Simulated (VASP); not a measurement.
# ZrIr2 (Fd-3m) in VASP: relaxation of cell and atoms with r2SCAN

Aim: the relaxation of cell and atoms of ZrIr2 with r2SCAN.

Everything below comes from runs of VASP 6.6.1. Logs are shortened: lines on timing, memory, paths and dates and some standing lists are left out, and cuts for length are marked.

**1. The cell of the first run**

The structure is cubic, space group Fd-3m (No. 227). The conventional cell has a = 7.359 Å, b = 7.359 Å, c = 7.359 Å, α = 90.00°, β = 90.00°, γ = 90.00°. Within 4.0 Å of Zr (site symmetry -43m) lie 12 Ir at 3.05 Å and 4 Zr at 3.19 Å. Ir (site symmetry -3m) has 6 Ir at 2.60 Å and 6 Zr at 3.05 Å within 3.4 Å.

**2. Relaxation of cell and atoms, r2SCAN**

POSCAR

```
ZrIr2
1.0
    0.0000000000      3.6795000000      3.6795000000
    3.6795000000      0.0000000000      3.6795000000
    3.6795000000      3.6795000000      0.0000000000
Zr Ir
2 4
Direct
    0.0000000000      0.0000000000      0.0000000000
    0.2500000000      0.2500000000      0.2500000000
    0.6250000000      0.6250000000      0.6250000000
    0.1250000000      0.6250000000      0.6250000000
    0.6250000000      0.6250000000      0.1250000000
    0.6250000000      0.1250000000      0.6250000000
```

INCAR.step1

```
ALGO = Normal
EDIFF = 1E-4
ENCUT = 600
GGA = PE
ISMEAR = -1
LASPH = T
LCHARG = F
LREAL = F
LWAVE = T
NELM = 80
PREC = Accurate
SIGMA = 0.1
```

INCAR.step2

```
ALGO = Normal
EDIFF = 1E-7
EDIFFG = -0.01
ENCUT = 600
IBRION = 2
ISIF = 3
ISMEAR = -1
ISTART = 1
LASPH = T
LCHARG = F
LMIXTAU = T
LREAL = F
LWAVE = F
METAGGA = R2SCAN
NELM = 80
NSW = 80
PREC = Accurate
SIGMA = 0.1
```

KPOINTS

```
k-points
0
Gamma
  8 8 8
```

Potentials or basis: VASP PAW PBE potentials, release 64 (Zr_sv, Ir).

On the command line:

```
$ cat potpaw_PBE.64/Zr_sv/POTCAR potpaw_PBE.64/Ir/POTCAR > POTCAR
$ cp INCAR.step1 INCAR
$ mpirun -np 1 vasp_std > vasp.out
$ cp INCAR.step2 INCAR
$ mpirun -np 1 vasp_std > vasp.out
```

OUTCAR:

```text
EDIFF = 1E-7
   EDIFFG = -0.01
   ENCUT = 600
   IBRION = 2
   ISIF = 3
   ISMEAR = -1
   ISTART = 1
   LASPH = T
   LREAL = F
   METAGGA = R2SCAN
   NELM = 80
   NSW = 80
   PREC = Accurate

 ion  position               nearest neighbor table
   1  0.000  0.000  0.000-   3 3.05   3 3.05   3 3.05   4 3.05   5 3.05   6 3.05   6 3.05   5 3.05
                             4 3.05   5 3.05   6 3.05   4 3.05   2 3.19   2 3.19   2 3.19   2 3.19
   2  0.250  0.250  0.250-   4 3.05   5 3.05   6 3.05   3 3.05   3 3.05   3 3.05   5 3.05   4 3.05
                             5 3.05   6 3.05   4 3.05   6 3.05   1 3.19   1 3.19   1 3.19   1 3.19
   3  0.625  0.625  0.625-   4 2.60   5 2.60   6 2.60   5 2.60   6 2.60   4 2.60   1 3.05   2 3.05
                             1 3.05   2 3.05   1 3.05   2 3.05
   4  0.125  0.625  0.625-   3 2.60   5 2.60   6 2.60   3 2.60   5 2.60   6 2.60   1 3.05   2 3.05
                             2 3.05   1 3.05   2 3.05   1 3.05
   5  0.625  0.625  0.125-   3 2.60   3 2.60   4 2.60   6 2.60   6 2.60   4 2.60   1 3.05   2 3.05
                             1 3.05   2 3.05   1 3.05   2 3.05
   6  0.625  0.125  0.625-   3 2.60   5 2.60   3 2.60   4 2.60   5 2.60   4 2.60   1 3.05   2 3.05
                             1 3.05   2 3.05   2 3.05   1 3.05

  LATTYP: Found a face centered cubic cell.
 ALAT       =     7.3590000000

  Lattice vectors:

 A1 = (   0.0000000000,   3.6795000000,   3.6795000000)
 A2 = (   3.6795000000,   0.0000000000,   3.6795000000)
 A3 = (   3.6795000000,   3.6795000000,   0.0000000000)

Analysis of symmetry for initial positions (statically):
=====================================================================
 Subroutine PRICEL returns:
 Original cell was already a primitive cell.

 Routine SETGRP: Setting up the symmetry group for a
 face centered cubic supercell.

 Subroutine GETGRP returns: Found 48 space group operations
 (whereof 24 operations were pure point group operations)
 out of a pool of 48 trial point group operations.

The static configuration has the point symmetry T_d .
 The point group associated with its full space group is O_h .

Analysis of symmetry for dynamics (positions and initial velocities):
=====================================================================
 Subroutine PRICEL returns:
 Original cell was already a primitive cell.

 Routine SETGRP: Setting up the symmetry group for a
 face centered cubic supercell.

 Subroutine GETGRP returns: Found 48 space group operations
 (whereof 24 operations were pure point group operations)
 out of a pool of 48 trial point group operations.

The dynamic configuration has the point symmetry T_d .
 The point group associated with its full space group is O_h .

 Subroutine INISYM returns: Found 48 space group operations
 (whereof 24 operations are pure point group operations),
 and found     1 'primitive' translations

----------------------------------------------------------------------------------------

                                     Primitive cell

  volume of cell :      99.6314

  direct lattice vectors                    reciprocal lattice vectors
     0.000000000  3.679500000  3.679500000    -0.135888028  0.135888028  0.135888028
     3.679500000  0.000000000  3.679500000     0.135888028 -0.135888028  0.135888028
     3.679500000  3.679500000  0.000000000     0.135888028  0.135888028 -0.135888028

  length of vectors
     5.203598803  5.203598803  5.203598803     0.235364969  0.235364969  0.235364969

  position of ions in fractional coordinates (direct lattice)
     0.000000000  0.000000000  0.000000000
     0.250000000  0.250000000  0.250000000
     0.625000000  0.625000000  0.625000000
     0.125000000  0.625000000  0.625000000
     0.625000000  0.625000000  0.125000000
     0.625000000  0.125000000  0.625000000

  ion indices of the primitive-cell ions
   primitive index   ion index
                 1           1
                 2           2
                 3           3
                 4           4
                 5           5
                 6           6

----------------------------------------------------------------------------------------

 KPOINTS: k-points

Automatic generation of k-mesh.
 Grid dimensions read from file:
 generate k-points for:    8    8    8

 Generating k-lattice:

  Cartesian coordinates                     Fractional coordinates (reciprocal lattice)
    -0.016986004  0.016986004  0.016986004     0.125000000  0.000000000  0.000000000
     0.016986004 -0.016986004  0.016986004     0.000000000  0.125000000  0.000000000
     0.016986004  0.016986004 -0.016986004     0.000000000  0.000000000  0.125000000

  Length of vectors
     0.029420621  0.029420621  0.029420621

  Shift w.r.t. Gamma in fractional coordinates (k-lattice)
     0.000000000  0.000000000  0.000000000

 Subroutine IBZKPT returns following result:
 ===========================================

 Found     29 irreducible k-points:

 Following reciprocal coordinates:
            Coordinates               Weight
  0.000000  0.000000  0.000000      1.000000
  0.125000  0.000000  0.000000      8.000000
  0.250000  0.000000  0.000000      8.000000
  0.375000  0.000000  0.000000      8.000000
  0.500000  0.000000  0.000000      4.000000
  0.125000  0.125000  0.000000      6.000000
[... 16 lines left out ...]
  0.500000  0.250000  0.125000     48.000000
 -0.375000  0.250000  0.125000     24.000000
 [... further k-points ...]
   k-points           NKPTS =     29   k-points in BZ     NKDIM =     29   number of bands    NBANDS=     36
   number of dos      NEDOS =    301   number of ions     NIONS =      6
   total plane-waves  NPLWV =  74088
   dimension x,y,z NGX =    42 NGY =   42 NGZ =   42
   dimension x,y,z NGXF=    84 NGYF=   84 NGZF=   84
   ions per type =               2   4
   NGX,Y,Z   is equivalent  to a cutoff of  13.42, 13.42, 13.42 a.u.
   NGXF,Y,Z  is equivalent  to a cutoff of  26.84, 26.84, 26.84 a.u.
 SYSTEM =  unknown system
   PREC   = accura    normal or accurate (medium, high low for compatibility)
   ISTART =      1    job   : 0-new  1-cont  2-samecut
   ICHARG =      0    charge: 1-file 2-atom 10-const
   ISPIN  =      1    spin polarized calculation?
   LNONCOLLINEAR =      F non collinear calculations
   LSORBIT =      F    spin-orbit coupling
   LASPH  =      T    aspherical Exc in radial PAW
   ENCUT  =  600.0 eV  44.10 Ry    6.64 a.u.  10.39 10.39 10.39*2*pi/ulx,y,z
   NELM   =     80;   NELMIN=  2; NELMDL=  0     # of ELM steps
   EDIFF  = 0.1E-06   stopping-criterion for ELM
   LREAL  =      F    real-space projection
   EDIFFG = -.1E-01   stopping-criterion for IOM
   NSW    =     80    number of steps for IOM
   IBRION =      2    ionic relax: 0-MD 1-quasi-New 2-CG
   NFREE  =      1    steps in history (QN), initial steepest desc. (CG)
   ISIF   =      3    stress and relaxation
   ISYM   =      2    0-nonsym 1-usesym 2-fastsym
   POTIM  = 0.5000    time-step for ionic-motion
   TEBEG  =    0.0;   TEEND  =   0.0 temperature during run
   PSTRESS=    0.0 pullay stress
   NELECT =      60.0000    total number of electrons
   NUPDOWN=      -1.0000    fix difference up-down
   EMIN   =  10.00;   EMAX   =-10.00  energy-range for DOS
   EFERMI =   0.00;   METHOD = LEGACY
   ISMEAR =    -1;   SIGMA  =   0.10  broadening in eV -4-tet -1-fermi 0-gaus
   EFERMI_NEDOS =   21; number of points for ismear=-14 and -15
   IALGO  =     38    algorithm
   IMIX   =      4    mixing-type and parameters
     AMIX     =   0.40;   BMIX     =  1.00
     AMIX_MAG =   1.60;   BMIX_MAG =  1.00
  volume/ion in A,a.u.               =      16.61       112.06
  Fermi-wavevector in a.u.,A,eV,Ry     =   1.382483  2.612514 26.004258  1.911259
  Thomas-Fermi vector in A             =   2.507170
   LORBIT       =      0    0 simple, 1 ext, 2 COOP (PROOUT), +10 PAW based schemes
   METAGGA = R2SCAN    functional components
   LHFCALC =     F    Hartree Fock is set to
   AEXX    =    0.0000 exact exchange contribution
   IVDW    =     0    specifies the selected vdW correction
   LEPSILON=     F    determine dielectric tensor
   LRPA    =     F    only Hartree local field effects (RPA)
 conjugate gradient relaxation of ions
 non-spin polarized calculation
  energy-cutoff  :      600.00
  volume of cell :       99.63
 maximum number of plane-waves:      3383
 NGX is ok and might be reduce to    42
   NGX = 21   NGY = 21   NGZ = 21

--------------------------------------- Ionic step        1  -------------------------------------------

 number of electron      60.0000000 magnetization

 Free energy of the ion-electron system (eV)
  ---------------------------------------------------
  ext. energy  EPLUGINS =         0.00000000
  ---------------------------------------------------
  free energy    TOTEN  =      -259.60150350 eV

  energy without entropy =     -259.42439834  energy(sigma->0) =     -259.51295092

 E-fermi :  10.1086     XC(G=0): -14.0346

 val. band max:       10.0584590206   @ k =   0.3750   0.2500   0.1250
 cond. band min:      10.1095672440   @ k =  -0.3750   0.3750   0.1250
 fundamental gap:      0.0511082234
 Fermi energy:        10.1085958365

 k-point     1 :       0.0000    0.0000    0.0000
  band No.  band energies     occupation
      1     -41.0475      2.00000
      2     -40.9446      2.00000
      3     -18.4795      2.00000
      4     -18.4795      2.00000
      5     -18.4795      2.00000
      6     -18.1922      2.00000
[... 28 lines left out ...]
     35      11.8458      0.00000
     36      12.5206      0.00000
[... 959 lines left out ...]
 POSITION                                       TOTAL-FORCE (eV/Angst)
 -----------------------------------------------------------------------------------
      7.50974      3.75487      3.75487        -0.000000     -0.000000     -0.000000
      1.87744      1.87744      1.87744         0.000000      0.000000      0.000000
      4.69359      4.69359      4.69359        -0.000000     -0.000000      0.000000
      4.69359      2.81615      2.81615        -0.000000     -0.000000      0.000000
      2.81615      2.81615      4.69359        -0.000000     -0.000000      0.000000
      2.81615      4.69359      2.81615        -0.000000     -0.000000      0.000000
 -----------------------------------------------------------------------------------
    total drift:                                0.000000      0.000000      0.000000

  FREE ENERGIE OF THE ION-ELECTRON SYSTEM (eV)
  ---------------------------------------------------
  free  energy   TOTEN  =      -259.4504445072 eV

  energy  without entropy=     -259.2601511998  energy(sigma->0) =     -259.35529785

--------------------------------------- Ionic step        3  -------------------------------------------

 number of electron      59.9999998 magnetization

 Free energy of the ion-electron system (eV)
  ---------------------------------------------------
  ext. energy  EPLUGINS =         0.00000000
  ---------------------------------------------------
  free energy    TOTEN  =      -259.62023325 eV

  energy without entropy =     -259.43994968  energy(sigma->0) =     -259.53009146

 E-fermi :   9.8887     XC(G=0): -13.9416

 val. band max:        9.8871929410   @ k =  -0.3750   0.3750   0.1250
 cond. band min:       9.9083967653   @ k =   0.1250   0.1250   0.0000
 fundamental gap:      0.0212038244
 Fermi energy:         9.8886686880

 k-point     1 :       0.0000    0.0000    0.0000
  band No.  band energies     occupation
      1     -41.3100      2.00000
      2     -41.2136      2.00000
      3     -18.7266      2.00000
      4     -18.7266      2.00000
      5     -18.7266      2.00000
      6     -18.4539      2.00000
[... 28 lines left out ...]
     35      11.5946      0.00000
     36      12.2365      0.00000
[... 910 lines left out ...]
 VOLUME and BASIS-vectors are now :
 -----------------------------------------------------------------------------
  energy-cutoff  :      600.00
  volume of cell :      101.15
      direct lattice vectors                 reciprocal lattice vectors
     0.000000000  3.698127867  3.698127867    -0.135203546  0.135203546  0.135203546
     3.698127867 -0.000000000  3.698127867     0.135203546 -0.135203546  0.135203546
     3.698127867  3.698127867  0.000000000     0.135203546  0.135203546 -0.135203546

 POSITION                                       TOTAL-FORCE (eV/Angst)
 -----------------------------------------------------------------------------------
      0.00000      0.00000      0.00000        -0.000000     -0.000000     -0.000000
      1.84906      1.84906      1.84906         0.000000      0.000000      0.000000
      4.62266      4.62266      4.62266         0.000000     -0.000000      0.000000
      4.62266      2.77360      2.77360         0.000000     -0.000000      0.000000
      2.77360      2.77360      4.62266         0.000000     -0.000000      0.000000
      2.77360      4.62266      2.77360         0.000000     -0.000000      0.000000
 -----------------------------------------------------------------------------------
    total drift:                                0.000000      0.000000      0.000000

  FREE ENERGIE OF THE ION-ELECTRON SYSTEM (eV)
  ---------------------------------------------------
  free  energy   TOTEN  =      -259.6202332522 eV

  energy  without entropy=     -259.4399496776  energy(sigma->0) =     -259.53009146

 reached required accuracy - stopping structural energy minimisation
```

It took 27 min on 1 thread of AMD EPYC 7R13, shared host; peak memory 0.37 GiB.

What came out:

- Free energy: -259.6202 eV
- Relaxed volume: 16.86 Å³/atom
- Relaxed cell: a = 5.230 Å, b = 5.230 Å, c = 5.230 Å, α = 60.00°, β = 60.00°, γ = 60.00°
- Space group after relaxing (to 0.1 Å): Fd-3m (No. 227)
- Energy gained by relaxing: 3.1 meV/atom
- Ionic steps: 3
- Pressure after relaxing: -0.1 GPa
- Band gap on the k mesh: zero (bands 30 and 31 overlap by 1.27 eV)

The path:
```
step  energy change (eV)  largest force (eV/Å)  pressure (GPa)  volume (Å³)
   1              0.0000                0.0000            4.10        99.63
   2              0.1511                0.0000          -10.94       105.88
   3             -0.0187                0.0000           -0.06       101.15
```

Final structure:
```xyz
6
Lattice="0.0000 3.6981 3.6981 3.6981 0.0000 3.6981 3.6981 3.6981 0.0000" Properties=species:S:1:pos:R:3 pbc="T T T"
Zr    0.0000    0.0000    0.0000
Zr    1.8491    1.8491    1.8491
Ir    4.6227    4.6227    4.6227
Ir    4.6227    2.7736    2.7736
Ir    2.7736    2.7736    4.6227
Ir    2.7736    4.6227    2.7736
```

Caveat: the PAW data sets were made with another functional, which shifts forces and pressure a little; spin-orbit coupling is left out, which moves the levels of the heavy elements.

The gap in the log of VASP goes by the Fermi energy; the results here count the filled bands.